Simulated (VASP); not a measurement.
Set up this calculation in VASP 6.6.1, as the native input.

| Quantity | Value |
| --- | --- |
| Task | md scan |
| Functional | PBEsol |
| Potentials or basis | VASP PAW PBE potentials, release 64 (I, Na) |
| Cutoff | 200 eV |
| k mesh | 4 × 4 × 4 |
| Occupations | gaussian, width 0.03 eV |
| Spin | no spin polarisation |
| Mode name | optical mode at Gamma along x |
| Step ang | 0.04 |
| Start ang | -0.16 |
| Mode mass amu | 19.4638 |
| Ladder | scan |
| Ladder role | point |
| Ladder axis | step (A) |
| Ladder value | 0.04 |
| Further INCAR settings | ALGO = Normal; EDIFF = 1e-07; ISYM = 0; IBRION = 0; POTIM = 1; NSW = 9 |

The structure of NaI lies in POSCAR:

```
NaI
1.0
    0.0000000000      3.2364000000      3.2364000000
    3.2364000000      0.0000000000      3.2364000000
    3.2364000000      3.2364000000      0.0000000000
I Na
1 1
Direct
    0.5037912067      0.4962087933      0.4962087933
   -0.0209276167      0.0209276167      0.0209276167

    0.0061349307   0.0000000000   0.0000000000
   -0.0338650693   0.0000000000   0.0000000000
```

These files were run (other wordings do the same):

INCAR

```
GGA = PS
PREC = Accurate
ENCUT = 200
EDIFF = 1E-7
ALGO = Normal
LREAL = F
LASPH = T
ISMEAR = 0
SIGMA = 0.03
ISYM = 0
LWAVE = F
LCHARG = F
IBRION = 0
SMASS = -2
POTIM = 1
NSW = 9
NELMIN = 4
KPAR = 2
```

KPOINTS

```
Automatic mesh
0
Gamma
  4 4 4
  0 0 0
```

Potentials or basis: VASP PAW PBE potentials, release 64 (I, Na).

Command:

```console
$ cat potpaw_PBE.64/I/POTCAR potpaw_PBE.64/Na/POTCAR > POTCAR
$ mpirun -np 2 vasp_std > vasp.out
```

Run time: 11 s on 2 MPI ranks on Intel(R) Xeon(R) 6975P-C (Granite Rapids) (shared host), peak memory 0.13 GiB a rank.
